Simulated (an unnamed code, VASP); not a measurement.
# Cross-check of VO2 between VASP and the unnamed code, part 3 of 3

Wanted: the spread between two codes on one cell, functional and k mesh.  The cell comes out of the VASP series on this material, whose earlier steps may have relaxed, scaled or displaced it; both programs get it as it stands.

VASP 6.6.1 and the unnamed code.

So far: Set-up; VASP: zone-centre phonons, LDA, DFT+U.

**3. The unnamed code: zone-centre phonons, LDA, DFT+U**

Level of this step: the unnamed code beside VASP: Kohn-Sham DFT, plane waves, LDA, DFT+U (unnamed code).

The unnamed code runs on its default PAW (the set named soft_2) files.

The same cell, functional (in two slightly different forms), mesh and smearing now go to the unnamed code, which takes its cutoff from its data sets.

Input file input.yaml:

```yaml
crystal:
  lattice:
    - [5.3424908931, 0.0, 0.148021749]
    - [0.0, 4.4350195388, 0.0]
    - [-2.1585484251, 0.0, 4.888773297]
  atoms:
    - { symbol: V, position: [0.2500551738, 0.9998796099, 0.249999873], spin: 1.051 }
    - { symbol: V, position: [0.7499448262, 0.4998796099, 0.250000127], spin: 1.051 }
    - { symbol: V, position: [0.7499448262, 0.0001203901, 0.750000127], spin: 1.051 }
    - { symbol: V, position: [0.2500551738, 0.5001203901, 0.749999873], spin: 1.051 }
    - { symbol: O, position: [0.0997190749, 0.7998236279, 0.8999944217], spin: -0.041 }
    - { symbol: O, position: [0.9002809251, 0.2998236279, 0.6000055783], spin: -0.041 }
    - { symbol: O, position: [0.9002809251, 0.2001763721, 0.1000055783], spin: -0.041 }
    - { symbol: O, position: [0.0997190749, 0.7001763721, 0.3999944217], spin: -0.041 }
    - { symbol: O, position: [0.4002057609, 0.2996336517, 0.0997437883], spin: -0.04 }
    - { symbol: O, position: [0.5997942391, 0.7996336517, 0.4002562117], spin: -0.04 }
    - { symbol: O, position: [0.5997942391, 0.7003663483, 0.9002562117], spin: -0.04 }
    - { symbol: O, position: [0.4002057609, 0.2003663483, 0.5997437883], spin: -0.04 }
hamiltonian:
  xc: lda
  pseudopotentials: { kind: paw }
  hubbard: { sites: [{ species: V, l: d, u_eff: 4.0 }] }
magnetization:
  spin_polarized: true
kpoints:
  mp_grid: { grid: [4, 5, 4] }
scf:
  occupations: { method: gaussian, width: 0.05 }
phonons:
  method: dfpt
  qpoints: [[0, 0, 0]]
```

Launch:

```bash
$ dft run input.yaml --threads 4 --pin off --max-ram 9216MiB --backend cpu --events-out ev --progress --plain --runs-dir out
```

Numbers of over 12 decimals in the logs are rounded to 6 here.

What it wrote:

```text
V: projections on atomic orbitals take those of the free atom [Ne] 3s2 3p6 3d3 4s2, of charge +0.00 (hamiltonian.pseudopotentials.projection_atoms); the dataset's partial waves leave at most 5.8e-7 of an orbital's norm unspanned inside its sphere
O: projections on atomic orbitals take those of the free atom [He] 2s2 2p4, of charge +0.00 (hamiltonian.pseudopotentials.projection_atoms); the dataset's partial waves leave at most 1.9e-8 of an orbital's norm unspanned inside its sphere
Engine: dft, aarch64-unknown-linux-gnu
Pseudopotentials: kind: paw
Pseudopotential: V, paw, valence charge 13, recommended cutoff 420 eV (normal), V.paw
Pseudopotential: O, paw, valence charge 6, recommended cutoff 420 eV (normal), O.paw
Functional definition: SPW92
  exchange = slater_x
  correlation = pw_c
Crystal: 12 atoms, lattice volume = 117.252 Å³
Basis set: ecut = 420 eV, 2281 PW (Γ), exchange–correlation on 72×60×72 points (8 copies of the dense FFT grid, shifted against one another)
Bands: 65, of which v1, the nominal top of the filled ones, is band 50 counted from 1 (49 counted from 0)
Symmetry: 4 space group operations
Space group: P21/c (ITA 14), of the structure as read, at distance tolerance 4.9e-5 Å
Magnetic group: BNS 14.75 (UNI 82), of the structure as read, at distance tolerance 4.9e-5 Å
k-points: 30 of 80
Non-local potential: V, projectors of the file, l = 0: 3, l = 1: 2, l = 2: 3, l = 3: 1
Non-local potential: O, projectors of the file, l = 0: 2, l = 1: 2, l = 2: 1
PAW form: soft (Blöchl's): semilocal exchange-correlation on the pseudo side does not see the compensation charge
PAW frozen core: V, regenerated for the run's functional, and the local potential with it (the file was generated under x = pbe(κ = 0.804, μ = 0.219515), c = pbe(β = 0.066725))
PAW frozen core: O, regenerated for the run's functional, and the local potential with it (the file was generated under x = pbe(κ = 0.804, μ = 0.219515), c = pbe(β = 0.066725))
PAW one-centre angular grid: V, 590 points (default); XC on 64 Gauss nodes
PAW one-centre angular grid: O, 110 points (default); XC on 64 Gauss nodes
Initial density: superposition of atomic densities (chi_scale 0.1, normalization cell, long waves kept (reshape's long-wave potential 0.00 eV rms))
Starting moments: Σ|m| = 4.528 μB on 12 of 12 sites
Initial wavefunctions: pseudopotential atomic-orbital guess
Functional: x = slater, c = lda
SCF 1 converged in 51 iterations: F = -15876.910095 eV  dr2 = 6.49e-9
  greatest PAW one-centre occupation: 1.000 electrons in one spin orbital (limit 2), on the V atom at site 3 (counted from 0), in its partial waves of l = 0
Initial density: handed on by an earlier stage of this run
Starting moments: Σ|m| = 4.528 μB on 12 of 12 sites; this step starts from the density that it was given
Initial wavefunctions: those handed on with the density
SCF 2 converged in 20 iterations: F = -15878.242303 eV  dr2 = 3.35e-10
Symmetry: 2 space group operations
k-points: 30 of 80 (time reversal used)
Initial density: read from a saved state, or passed on in memory by an earlier SCF of this step, an earlier step, the calling program or the single point that the run made first
Initial wavefunctions: those read from a saved state, or passed on in memory by an earlier step or the calling program
k-points: 42 of 80 (irreducible under 1 space group operation, time reversal used)
Stability of the state it starts from, as read at its close in the collinear treatment: not read negative (a value of 1 − χ₀K of 0.090, by a stability probe under the symmetry group of the SCF that read it); nothing settles its magnetic order
iter 1 solved again at ethr=3.75e-8 eV; its pass at ethr=3.10e-3 eV (dr2=3.75e-5 eV) is discarded
SCF iter   1: F=—  HF=-15878.242301 eV  |F-HF|=—  |Δ(HF+E_count)|=         —  Δρ=6.19e-7 (↑6.19e-7 ↓4.48e-7)  dr2=8.67e-10  dr2_m=2.37e-11  M=4.000 μB ∫|m|=4.955 μB  β_m=0.30  ethr=3.75e-8  ⟨swp⟩=3.5  Hψ=33002  notcnv=0
eigensolver tolerance schedule: the retry pair's looser diagonalisation over-reported the residual by 43217.84 of it (diagonalisation noise at 1.09 of the residual, at the tolerance the schedule requests for it); recorded, not acted on — ethr = c·dr2/N_el stays at c = 1.0e-1
preconditioner: auto → Resta (q_TF=auto, 2.657 Å⁻¹)  ε∞=9.3  [insulator: Δε(μ)=0.924 eV  Ē_g=9.798 eV  σ=0.050 eV  W_gap=1.00  n_scr=34 (ndim 8)  ℏωp=28.3 eV  f_vac=0.002  D(μ)=0.00/eV (n_scr^D=0)  ε∞_Penn≈9.3]
spin=Collinear: Resta preconditioning applied to the charge; magnetization (m = ρ↑ − ρ↓) channel mixes plain (no charge-response kernel on spin).
SCF iter   2: F=—  HF=-15878.242303 eV  |F-HF|=—  |Δ(HF+E_count)|=   1.55e-6  Δρ=3.42e-7 (↑3.06e-7 ↓3.42e-7)  dr2=4.46e-10  dr2_m=1.25e-11  M=4.000 μB ∫|m|=4.955 μB  β_m=0.30  ethr=1.00e-12  ⟨swp⟩=3.8  Hψ=12991  notcnv=0
SCF iter   3: F=—  HF=-15878.242303 eV  |F-HF|=—  |Δ(HF+E_count)|=  4.73e-11  Δρ=1.76e-7 (↑1.76e-7 ↓1.42e-7)  dr2=7.21e-11  dr2_m=1.19e-11  M=4.000 μB ∫|m|=4.955 μB  β_m=0.42  ethr=1.00e-12  ⟨swp⟩=1.4  Hψ=5542  notcnv=0
SCF iter   4: F=—  HF=-15878.242303 eV  |F-HF|=—  |Δ(HF+E_count)|=  2.18e-11  Δρ=1.87e-7 (↑1.87e-7 ↓5.55e-8)  dr2=5.33e-11  dr2_m=7.49e-12  M=4.000 μB ∫|m|=4.955 μB  β_m=0.71  ethr=1.00e-12  ⟨swp⟩=1.0  Hψ=5460  notcnv=0
SCF iter   5: F=-15878.242303 eV  HF=-15878.242303 eV  |F-HF|=0.00e0  |Δ(HF+E_count)|=  2.55e-11  Δρ=6.25e-8 (↑6.25e-8 ↓2.61e-8)  dr2=3.01e-12  dr2_m=1.06e-12  M=4.000 μB ∫|m|=4.955 μB  ethr=1.00e-12  ⟨swp⟩=4.0  Hψ=20757  notcnv=0
SCF 3 converged in 5 iterations: F = -15878.242303 eV  dr2 = 3.01e-12
NSCF: frozen V_eff on 30 k-points
NSCF: frozen V_eff on 30 k-points
DFPT response loops at q = (0, 0, 0) (fractional): preconditioner auto → Resta (q_TF=auto, 2.657 Å⁻¹)  ε∞=8.1 (no band partly filled); β = 1.00, the filter's whole step (`scf.mixing.beta` (0.30) is not read by the response loops at its default; to damp them type it under 1.00, their step now; it binds the ground state too); Anderson in place of MSR1
SCF converged after 5 iterations
Magnetization: 4.0000 μB (52.0000 up, 48.0000 down)
Absolute magnetization: 4.9557 μB (∫|ρ↑−ρ↓|, with the PAW one-centre terms)
Spin contamination: 0.0621 ħ² per cell (⟨S²⟩ above its minimum at these occupations)
Per-site moments (μB) at R_I (Å): [(0.849040, 0.776367), (0.849040, 0.776367), (0.849040, 0.776367), (0.849040, 0.776367), (-0.052536, 0.776367), (-0.052536, 0.776367), (-0.052536, 0.776367), (-0.052536, 0.776367), (-0.052442, 0.776531), (-0.052442, 0.776531), (-0.052442, 0.776531), (-0.052442, 0.776531)]
Free energy (F): -15878.242303 eV
Harris-Foulkes:  -15878.242303 eV  (|F-HF|=0.00e0)
Internal energy: -15878.242303 eV  (E = F + TS)
E sigma→0 (E₀):  -15878.242303 eV
Fermi energy:    10.270159 eV
--- Per-component energies (eV) ---
  E_band       = -900.132569
  E_kinetic    = 2729.781815
  E_local      = -6997.286835  (includes V_loc(G=0)·N_el)
  E_nonlocal   = 213.824760
  E_hartree    = 2808.412971
  E_xc         = -1095.576615
  E_vxc        = -1403.115973  (∫ρ·V_xc dr)
  E_hubbard    = 12.593600  (on-site DFT+U / exact-exchange correction)
  E_vhub       = 0.226093  (the Hubbard potential's part of the band-sum identity)
  E_paw        = -5407.247140  (= ΣΔE_a)
  E_vpaw       = -1060.409751  (= ΣTr[D̂ρ^β])
  E_aug_tail   = 0.021350  (compensation charges beyond the density's cutoff)
  E_ewald      = -8144.926179
  E_core_change = 2.159971  (= ΣΔE_core)
  E_smearing   = -0.000000  (= −TS)
  E_closure    = 0.000000  (closes the sum)
  Σ components = -15878.242303   (vs F -15878.242303, Δ=0.00e0)
--- Band table (eV; the first three rows and the last of 84) ---
  k-point 0 ↑: bands = [... 46 lower, 8.8463, 8.8631, 8.8633, 9.2535, 9.2543, 9.8090, 10.7330, 10.7333, ... 11 higher]
  k-point 1 ↑: bands = [... 46 lower, 8.6929, 9.1584, 9.1643, 9.3110, 9.3541, 9.5728, 10.8674, 10.9961, ... 11 higher]
  k-point 2 ↑: bands = [... 46 lower, 9.0764, 9.0764, 9.3594, 9.3594, 9.6248, 9.6248, 10.9945, 10.9945, ... 11 higher]
  k-point 41 ↓: bands = [... 46 lower, 8.3951, 8.6821, 11.7659, 12.0774, 12.1155, 12.2610, 12.7509, 12.9915, ... 11 higher]
Occupation matrices written to <dir>
--- Phonons (Γ-DFPT): 9 representative perturbations + reference (Σ response iterations 73) ---
  ASR residual: 3.609e-5 → 0.000e0 eV/Å²; symmetrization residual: 2.547e-6 eV/Å²
  ASR residual per site (eV/Å²): 1.12e-5 1.12e-5 1.12e-5 1.12e-5 3.61e-5 3.61e-5 3.61e-5 3.61e-5 9.54e-6 9.54e-6 9.54e-6 9.54e-6
  Γ frequencies (cm⁻¹): 0.00 0.00 0.00 86.05 86.80 89.87 90.17 156.50 164.76 216.64 216.64 245.49 245.77 264.56 307.49 307.54 402.39 402.87 404.57 404.70 424.61 457.26 457.28 467.32 467.58 480.93 480.98 491.54 497.25 497.30 526.18 553.94 553.96 651.91 652.39 796.48
  non-analytic LO–TO correction: not included (Born effective charges unavailable; polar crystals: no LO–TO splitting at Γ)
--- Phonons (arbitrary-q DFPT): 1 explicit q-point ---
  q = [0, 0, 0] (of the zone-centre solve; hermiticity 2.79e-7, symmetrization 1.15e-13): -0.00 -0.00 -0.00 86.05 86.80 89.87 90.17 156.50 164.76 216.64 216.64 245.49 245.77 264.56 307.49 307.54 402.39 402.87 404.57 404.70 424.61 457.26 457.28 467.32 467.58 480.93 480.98 491.54 497.25 497.30 526.18 553.94 553.96 651.91 652.39 796.48
  sum rule: each row above includes the acoustic sum rule's correction from the zone centre's row sums; it moved no ω² by more than (0.85 cm⁻¹)²
```

It took 6.8 min on 4 threads of Arm Neoverse V2, shared host; peak memory 5.1 GiB.

**4. Side by side**

Known differences besides the PAW data sets themselves: U acts on the PAW sphere in VASP and on atomic orbitals in the unnamed code, so only states and trends compare; the two LDA forms differ slightly; the cutoff is 420 eV in the unnamed code and 520 eV in VASP; the unnamed code makes its cores anew for this functional, VASP keeps those of its LDA data sets; VASP uses finite displacements, the unnamed code perturbation theory. Total energies have different zeros and are not compared.

The two programs side by side:

```csv
quantity,unnamed code,VASP,difference
mode 4 (cm⁻¹),86.0,146.2,-41.14 %
mode 5 (cm⁻¹),86.8,172.7,-49.74 %
mode 6 (cm⁻¹),89.9,184.8,-51.37 %
mode 7 (cm⁻¹),90.2,184.9,-51.23 %
mode 8 (cm⁻¹),156.5,209.5,-25.28 %
mode 9 (cm⁻¹),164.8,209.9,-21.50 %
mode 10 to 11 (cm⁻¹),216.6,212.9,+1.78 %
mode 12 (cm⁻¹),245.5,263.9,-6.97 %
mode 13 (cm⁻¹),245.8,264.1,-6.94 %
mode 14 (cm⁻¹),264.6,303.5,-12.83 %
mode 15 (cm⁻¹),307.5,303.6,+1.29 %
mode 16 (cm⁻¹),307.5,340.1,-9.56 %
mode 17 (cm⁻¹),402.4,420.5,-4.32 %
mode 18 (cm⁻¹),402.9,430.1,-6.33 %
mode 19 (cm⁻¹),404.6,430.2,-5.95 %
mode 20 (cm⁻¹),404.7,439.7,-7.97 %
mode 21 (cm⁻¹),424.6,439.8,-3.46 %
mode 22 to 23 (cm⁻¹),457.3,489.6,-6.61 %
mode 24 (cm⁻¹),467.3,492.5,-5.12 %
mode 25 (cm⁻¹),467.6,492.9,-5.13 %
mode 26 to 27 (cm⁻¹),480.9,494.4,-2.73 %
mode 28 (cm⁻¹),491.5,527.7,-6.86 %
mode 29 to 30 (cm⁻¹),497.2,535.1,-7.08 %
mode 31 (cm⁻¹),526.2,569.5,-7.61 %
mode 32 to 33 (cm⁻¹),553.9,599.7,-7.64 %
mode 34 (cm⁻¹),651.9,671.1,-2.85 %
```

**5. What came out**

| Quantity | Value |
| --- | --- |
| difference in mode 6 (zone-centre phonons, LDA, DFT+U) | -51 % |

In words: The difference in mode 6 is -51 % (zone-centre phonons, LDA, DFT+U), beyond the 3 % picked in this series as the mark of a large difference. How closely two codes agree says nothing of how well the functional describes the real material.

[Lines on the potential files, build, host, timing and source positions are cut from VASP's logs without a mark.]

[Logs are printed without paths, hosts, clocks, repeated set-up lines and the standing remarks that a program may print on its own settings, such as how far it seeks lower states.]

[Hosts, paths, dates, database ids (printed as entryN), source tags and the programs' standing remarks are cut or masked in the printed files.]
